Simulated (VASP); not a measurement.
# EuHg2 (P6/mmm) in VASP: further runs

EuHg2 is run at these levels: LDA; tasks: single point.

Everything below comes from runs of VASP 6.6.1. Logs are shortened: lines on timing, memory, paths and dates and some standing lists are left out, and cuts for length are marked.

### Step 1. The cell of the first run

The structure is hexagonal, space group P6/mmm (No. 191). Conventional cell: a = 5.130 Å, b = 5.130 Å, c = 3.825 Å, α = 90.00°, β = 90.00°, γ = 120.00°. Eu (site symmetry 6/mmm) has 12 Hg at 3.53 Å and 2 Eu at 3.82 Å within 4.6 Å. Within 3.9 Å of Hg (site symmetry -6m2) lie 5 Hg at 2.96 to 3.82 Å and 6 Eu at 3.53 Å.

### Step 2. Single point, LDA, collinear spin, ferromagnetic start (29.06 Å³/atom)

INCAR

```
ALGO = Normal ; EDIFF = 1E-6
ENCUT = 520 ; GGA = CA
ISIF = 2 ; ISMEAR = -1
ISPIN = 2 ; LASPH = T
LCHARG = F ; LMAXMIX = 6
LORBIT = 11 ; LREAL = F
LWAVE = F ; MAGMOM = 7 0 0
NBANDS = 32 ; NELM = 150
PREC = Accurate ; SIGMA = 0.05
```

KPOINTS

```
k-points
0
Gamma
  6 6 7
```

POSCAR

```
EuHg2
1.0
    5.1304321738      0.0000000000      0.0000000000
   -2.5652160869      4.4430845949      0.0000000000
    0.0000000000      0.0000000000      3.8245978278
Eu Hg
1 2
Direct
    0.0000000000      0.0000000000      0.0000000000
    0.3333333333      0.6666666667      0.5000000000
    0.6666666667      0.3333333333      0.5000000000
```

Potentials or basis: VASP PAW PBE potentials, release 64 (Eu, Hg).

Started as:

```
> cat potpaw_PBE.64/Eu/POTCAR potpaw_PBE.64/Hg/POTCAR > POTCAR
> mpirun -np 1 vasp_std > vasp.out
```

OUTCAR:

```text
EDIFF = 1E-6
   ENCUT = 520
   GGA = CA
   ISIF = 2
   ISMEAR = -1
   ISPIN = 2
   LASPH = T
   LORBIT = 11
   LREAL = F
   NELM = 150
   PREC = Accurate

 ion  position               nearest neighbor table
   1  0.000  0.000  0.000-   2 3.53   3 3.53   2 3.53   3 3.53   2 3.53   2 3.53   3 3.53   3 3.53
                             3 3.53   3 3.53   2 3.53   2 3.53
   2  0.333  0.667  0.500-   3 2.96   3 2.96   3 2.96   1 3.53   1 3.53   1 3.53   1 3.53   1 3.53
                             1 3.53
   3  0.667  0.333  0.500-   2 2.96   2 2.96   2 2.96   1 3.53   1 3.53   1 3.53   1 3.53   1 3.53
                             1 3.53

  LATTYP: Found a hexagonal cell.
 ALAT       =     5.1304321738
 C/A-ratio  =     0.7454728370

  Lattice vectors:

 A1 = (   5.1304321738,   0.0000000000,   0.0000000000)
 A2 = (  -2.5652160869,   4.4430845949,   0.0000000000)
 A3 = (   0.0000000000,   0.0000000000,   3.8245978278)

Analysis of symmetry for initial positions (statically):
=====================================================================
 Subroutine PRICEL returns:
 Original cell was already a primitive cell.

 Routine SETGRP: Setting up the symmetry group for a
 hexagonal supercell.

 Subroutine GETGRP returns: Found 24 space group operations
 (whereof 24 operations were pure point group operations)
 out of a pool of 24 trial point group operations.

The static configuration has the point symmetry D_6h.

Analysis of symmetry for dynamics (positions and initial velocities):
=====================================================================
 Subroutine PRICEL returns:
 Original cell was already a primitive cell.

 Routine SETGRP: Setting up the symmetry group for a
 hexagonal supercell.

 Subroutine GETGRP returns: Found 24 space group operations
 (whereof 24 operations were pure point group operations)
 out of a pool of 24 trial point group operations.

The dynamic configuration has the point symmetry D_6h.

Analysis of structural, dynamic, and magnetic symmetry:
=====================================================================
 Subroutine PRICEL returns:
 Original cell was already a primitive cell.

 Routine SETGRP: Setting up the symmetry group for a
 hexagonal supercell.

 Subroutine GETGRP returns: Found 24 space group operations
 (whereof 24 operations were pure point group operations)
 out of a pool of 24 trial point group operations.

The overall configuration has the point symmetry D_6h.

 Subroutine INISYM returns: Found 24 space group operations
 (whereof 24 operations are pure point group operations),
 and found     1 'primitive' translations

----------------------------------------------------------------------------------------

                                     Primitive cell

  volume of cell :      87.1815

  direct lattice vectors                    reciprocal lattice vectors
     5.130432174  0.000000000  0.000000000     0.194915353  0.112534432  0.000000000
    -2.565216087  4.443084595  0.000000000     0.000000000  0.225068863  0.000000000
     0.000000000  0.000000000  3.824597828     0.000000000  0.000000000  0.261465400

  length of vectors
     5.130432174  5.130432174  3.824597828     0.225068863  0.225068863  0.261465400

  position of ions in fractional coordinates (direct lattice)
     0.000000000  0.000000000  0.000000000
     0.333333333  0.666666667  0.500000000
     0.666666667  0.333333333  0.500000000

  ion indices of the primitive-cell ions
   primitive index   ion index
                 1           1
                 2           2
                 3           3

----------------------------------------------------------------------------------------

 KPOINTS: k-points

Automatic generation of k-mesh.
 Grid dimensions read from file:
 generate k-points for:    6    6    7

 Generating k-lattice:

  Cartesian coordinates                     Fractional coordinates (reciprocal lattice)
     0.032485892  0.018755739  0.000000000     0.166666667 -0.000000000  0.000000000
     0.000000000  0.037511477  0.000000000     0.000000000  0.166666667  0.000000000
     0.000000000  0.000000000  0.037352200     0.000000000  0.000000000  0.142857143

  Length of vectors
     0.037511477  0.037511477  0.037352200

  Shift w.r.t. Gamma in fractional coordinates (k-lattice)
     0.000000000  0.000000000  0.000000000

 Subroutine IBZKPT returns following result:
 ===========================================

 Found     28 irreducible k-points:

 Following reciprocal coordinates:
            Coordinates               Weight
  0.000000  0.000000  0.000000      1.000000
  0.166667  0.000000  0.000000      6.000000
  0.333333  0.000000  0.000000      6.000000
  0.500000  0.000000  0.000000      3.000000
  0.166667  0.166667  0.000000      6.000000
  0.333333  0.166667  0.000000     12.000000
[... 16 lines left out ...]
  0.166667  0.000000  0.428571     12.000000
  0.333333  0.000000  0.428571     12.000000
 [... further k-points ...]
   k-points           NKPTS =     28   k-points in BZ     NKDIM =     28   number of bands    NBANDS=     32
   number of dos      NEDOS =    301   number of ions     NIONS =      3
   total plane-waves  NPLWV =  44800
   dimension x,y,z NGX =    40 NGY =   40 NGZ =   28
   dimension x,y,z NGXF=    80 NGYF=   80 NGZF=   56
   ions per type =               1   2
   NGX,Y,Z   is equivalent  to a cutoff of  12.96, 12.96, 12.17 a.u.
   NGXF,Y,Z  is equivalent  to a cutoff of  25.92, 25.92, 24.34 a.u.
 SYSTEM =  unknown system
   PREC   = accura    normal or accurate (medium, high low for compatibility)
   ISTART =      0    job   : 0-new  1-cont  2-samecut
   ICHARG =      2    charge: 1-file 2-atom 10-const
   ISPIN  =      2    spin polarized calculation?
   LNONCOLLINEAR =      F non collinear calculations
   LSORBIT =      F    spin-orbit coupling
   LASPH  =      T    aspherical Exc in radial PAW
   ENCUT  =  520.0 eV  38.22 Ry    6.18 a.u.   9.54  9.54  7.11*2*pi/ulx,y,z
   NELM   =    150;   NELMIN=  2; NELMDL= -5     # of ELM steps
   EDIFF  = 0.1E-05   stopping-criterion for ELM
   LREAL  =      F    real-space projection
   EDIFFG = 0.1E-04   stopping-criterion for IOM
   NSW    =      0    number of steps for IOM
   IBRION =     -1    ionic relax: 0-MD 1-quasi-New 2-CG
   NFREE  =      0    steps in history (QN), initial steepest desc. (CG)
   ISIF   =      2    stress and relaxation
   ISYM   =      2    0-nonsym 1-usesym 2-fastsym
   POTIM  = 0.5000    time-step for ionic-motion
   TEBEG  =    0.0;   TEEND  =   0.0 temperature during run
   PSTRESS=    0.0 pullay stress
   NELECT =      41.0000    total number of electrons
   NUPDOWN=      -1.0000    fix difference up-down
   EMIN   =  10.00;   EMAX   =-10.00  energy-range for DOS
   EFERMI =   0.00;   METHOD = LEGACY
   ISMEAR =    -1;   SIGMA  =   0.05  broadening in eV -4-tet -1-fermi 0-gaus
   EFERMI_NEDOS =   21; number of points for ismear=-14 and -15
   IALGO  =     38    algorithm
   IMIX   =      4    mixing-type and parameters
     AMIX     =   0.40;   BMIX     =  1.00
     AMIX_MAG =   1.60;   BMIX_MAG =  1.00
  volume/ion in A,a.u.               =      29.06       196.11
  Fermi-wavevector in a.u.,A,eV,Ry     =   1.273097  2.405804 22.051981  1.620775
  Thomas-Fermi vector in A             =   2.405939
   LORBIT       =     11    0 simple, 1 ext, 2 COOP (PROOUT), +10 PAW based schemes
   GGA     = CA    functional components
   LHFCALC =     F    Hartree Fock is set to
   AEXX    =    0.0000 exact exchange contribution
   IVDW    =     0    specifies the selected vdW correction
   LEPSILON=     F    determine dielectric tensor
   LRPA    =     F    only Hartree local field effects (RPA)
 spin polarized calculation
  energy-cutoff  :      520.00
  volume of cell :       87.18
 maximum number of plane-waves:      2390
 NGX is ok and might be reduce to    40
   NGX = 19   NGY = 19   NGZ = 15

 number of electron      40.9999998 magnetization       7.0301114

 Free energy of the ion-electron system (eV)
  ---------------------------------------------------
  ext. energy  EPLUGINS =         0.00000000
  ---------------------------------------------------
  free energy    TOTEN  =       -14.86718666 eV

  energy without entropy =      -14.83921581  energy(sigma->0) =      -14.85320124

 E-fermi :   2.2804     XC(G=0): -10.3165

 val. band max:        2.2738690262   @ k =   0.1667   0.0000   0.0000
 cond. band min:       2.2839943619   @ k =   0.5000   0.0000   0.4286
 fundamental gap:      0.0101253357
 Fermi energy:         2.2803605206

 spin component 1

 k-point     1 :       0.0000    0.0000    0.0000
  band No.  band energies     occupation
      1     -39.0527      1.00000
      2     -17.9610      1.00000
      3     -17.9610      1.00000
      4     -17.8424      1.00000
      5      -5.8179      1.00000
      6      -5.0109      1.00000
[... 24 lines left out ...]
     31       6.6606      0.00000
     32       7.7463      0.00000

 k-point     2 :       0.1667    0.0000    0.0000
  band No.  band energies     occupation
      1     -39.0526      1.00000
      2     -17.9678      1.00000
      3     -17.9621      1.00000
      4     -17.8424      1.00000
      5      -5.6488      1.00000
      6      -5.1314      1.00000
[... 24 lines left out ...]
     31       7.5720      0.00000
     32       8.3531      0.00000
[... 733 lines left out ...]
     31       7.0581      0.00000
     32       7.6958      0.00000

 k-point    24 :       0.3333    0.0000    0.4286
  band No.  band energies     occupation
      1     -39.0384      1.00000
      2     -18.1258      1.00000
      3     -17.9425      1.00000
      4     -17.9335      1.00000
      5      -5.4882      1.00000
      6      -5.2806      1.00000
[... 24 lines left out ...]
     31       7.7786      0.00000
     32       8.4141      0.00000

 [... further k-points ...]

 spin component 2

 k-point     1 :       0.0000    0.0000    0.0000
  band No.  band energies     occupation
      1     -36.2461      1.00000
      2     -15.8764      1.00000
      3     -15.8764      1.00000
      4     -15.7205      1.00000
      5      -5.7496      1.00000
      6      -4.9573      1.00000
[... 24 lines left out ...]
     31       7.2372      0.00000
     32       8.2522      0.00000

 k-point     2 :       0.1667    0.0000    0.0000
  band No.  band energies     occupation
      1     -36.2459      1.00000
      2     -15.8870      1.00000
      3     -15.8778      1.00000
      4     -15.7206      1.00000
      5      -5.5944      1.00000
      6      -5.1211      1.00000
[... 24 lines left out ...]
     31       8.2494      0.00000
     32       8.9009      0.00000
[... 733 lines left out ...]
     31       8.0768      0.00000
     32       8.2696      0.00000

 k-point    24 :       0.3333    0.0000    0.4286
  band No.  band energies     occupation
      1     -36.2277      1.00000
      2     -16.0778      1.00000
      3     -15.8535      1.00000
      4     -15.8404      1.00000
      5      -5.4747      1.00000
      6      -5.2752      1.00000
[... 24 lines left out ...]
     31       8.4363      0.00000
     32       9.1846      0.00000

 [... further k-points ...]

------------------------ aborting loop because EDIFF is reached ----------------------------------------

  FORCE on cell =-STRESS in cart. coord.  units (eV):
  Direction    XX          YY          ZZ          XY          YZ          ZX
  --------------------------------------------------------------------------------------
  -------------------------------------------------------------------------------------
  Total       -4.1513725     -4.1513725     -2.6988829      0.0000000      0.0000000     -0.0000000
  in kB      -76.2918201    -76.2918201    -49.5987022      0.0000000      0.0000000     -0.0000000
  external PRESSURE =     -67.3941141 kB  Pullay stress =       0.0000000 kB

 VOLUME and BASIS-vectors are now :
 -----------------------------------------------------------------------------
  energy-cutoff  :      520.00
  volume of cell :       87.18
      direct lattice vectors                 reciprocal lattice vectors
     5.130432174  0.000000000  0.000000000     0.194915353  0.112534432  0.000000000
    -2.565216087  4.443084595  0.000000000     0.000000000  0.225068863  0.000000000
     0.000000000  0.000000000  3.824597828     0.000000000  0.000000000  0.261465400

 POSITION                                       TOTAL-FORCE (eV/Angst)
 -----------------------------------------------------------------------------------
      0.00000      0.00000      0.00000        -0.000000      0.000000      0.000000
     -0.00000      2.96206      1.91230        -0.000000      0.000000      0.000000
      2.56522      1.48103      1.91230         0.000000      0.000000      0.000000
 -----------------------------------------------------------------------------------
    total drift:                                0.000000     -0.000000      0.000000

  FREE ENERGIE OF THE ION-ELECTRON SYSTEM (eV)
  ---------------------------------------------------
  free  energy   TOTEN  =       -14.8671866644 eV

  energy  without entropy=      -14.8392158091  energy(sigma->0) =      -14.85320124

 total charge

# of ion       s       p       d       f       tot
--------------------------------------------------
    1        2.038   5.678   0.254   6.661  14.631
    2        0.869   0.358   9.264   0.000  10.491
    3        0.869   0.358   9.264   0.000  10.491
--------------------------------------------------
tot          3.775   6.395  18.781   6.661  35.613

 magnetization (x)

# of ion       s       p       d       f       tot
--------------------------------------------------
    1       -0.005  -0.087   0.066   6.645   6.620
    2       -0.013   0.013   0.000   0.000   0.000
    3       -0.013   0.013   0.000   0.000   0.000
--------------------------------------------------
tot         -0.030  -0.061   0.067   6.645   6.621
```

Run time: 3.5 min. Hardware: 1 thread of Intel Xeon Platinum 8488C (Sapphire Rapids), shared host; peak memory 0.27 GiB.

What came out:

- Free energy: -14.8672 eV
- Pressure: -6.7 GPa
- Band gap on the k mesh: zero (filled and empty bands overlap)
- Net moment: 7.03 μB per cell
- Site moments: Eu +6.62; Hg +0.00 μB
- Valence electrons inside the program's atomic spheres: Eu 14.63; Hg 10.49

Caveat: the cell stands under tension; the PAW data sets were made with another functional, which shifts forces and pressure a little; spin-orbit coupling is left out, which moves the levels of the heavy elements; semilocal functionals describe open f shells poorly, which spoils levels, moments and volumes. The state reached can hang on the start; a lower one may exist.

[end of part 1 of 2]

The gap in the log of VASP goes by the Fermi energy; the results here count the filled bands.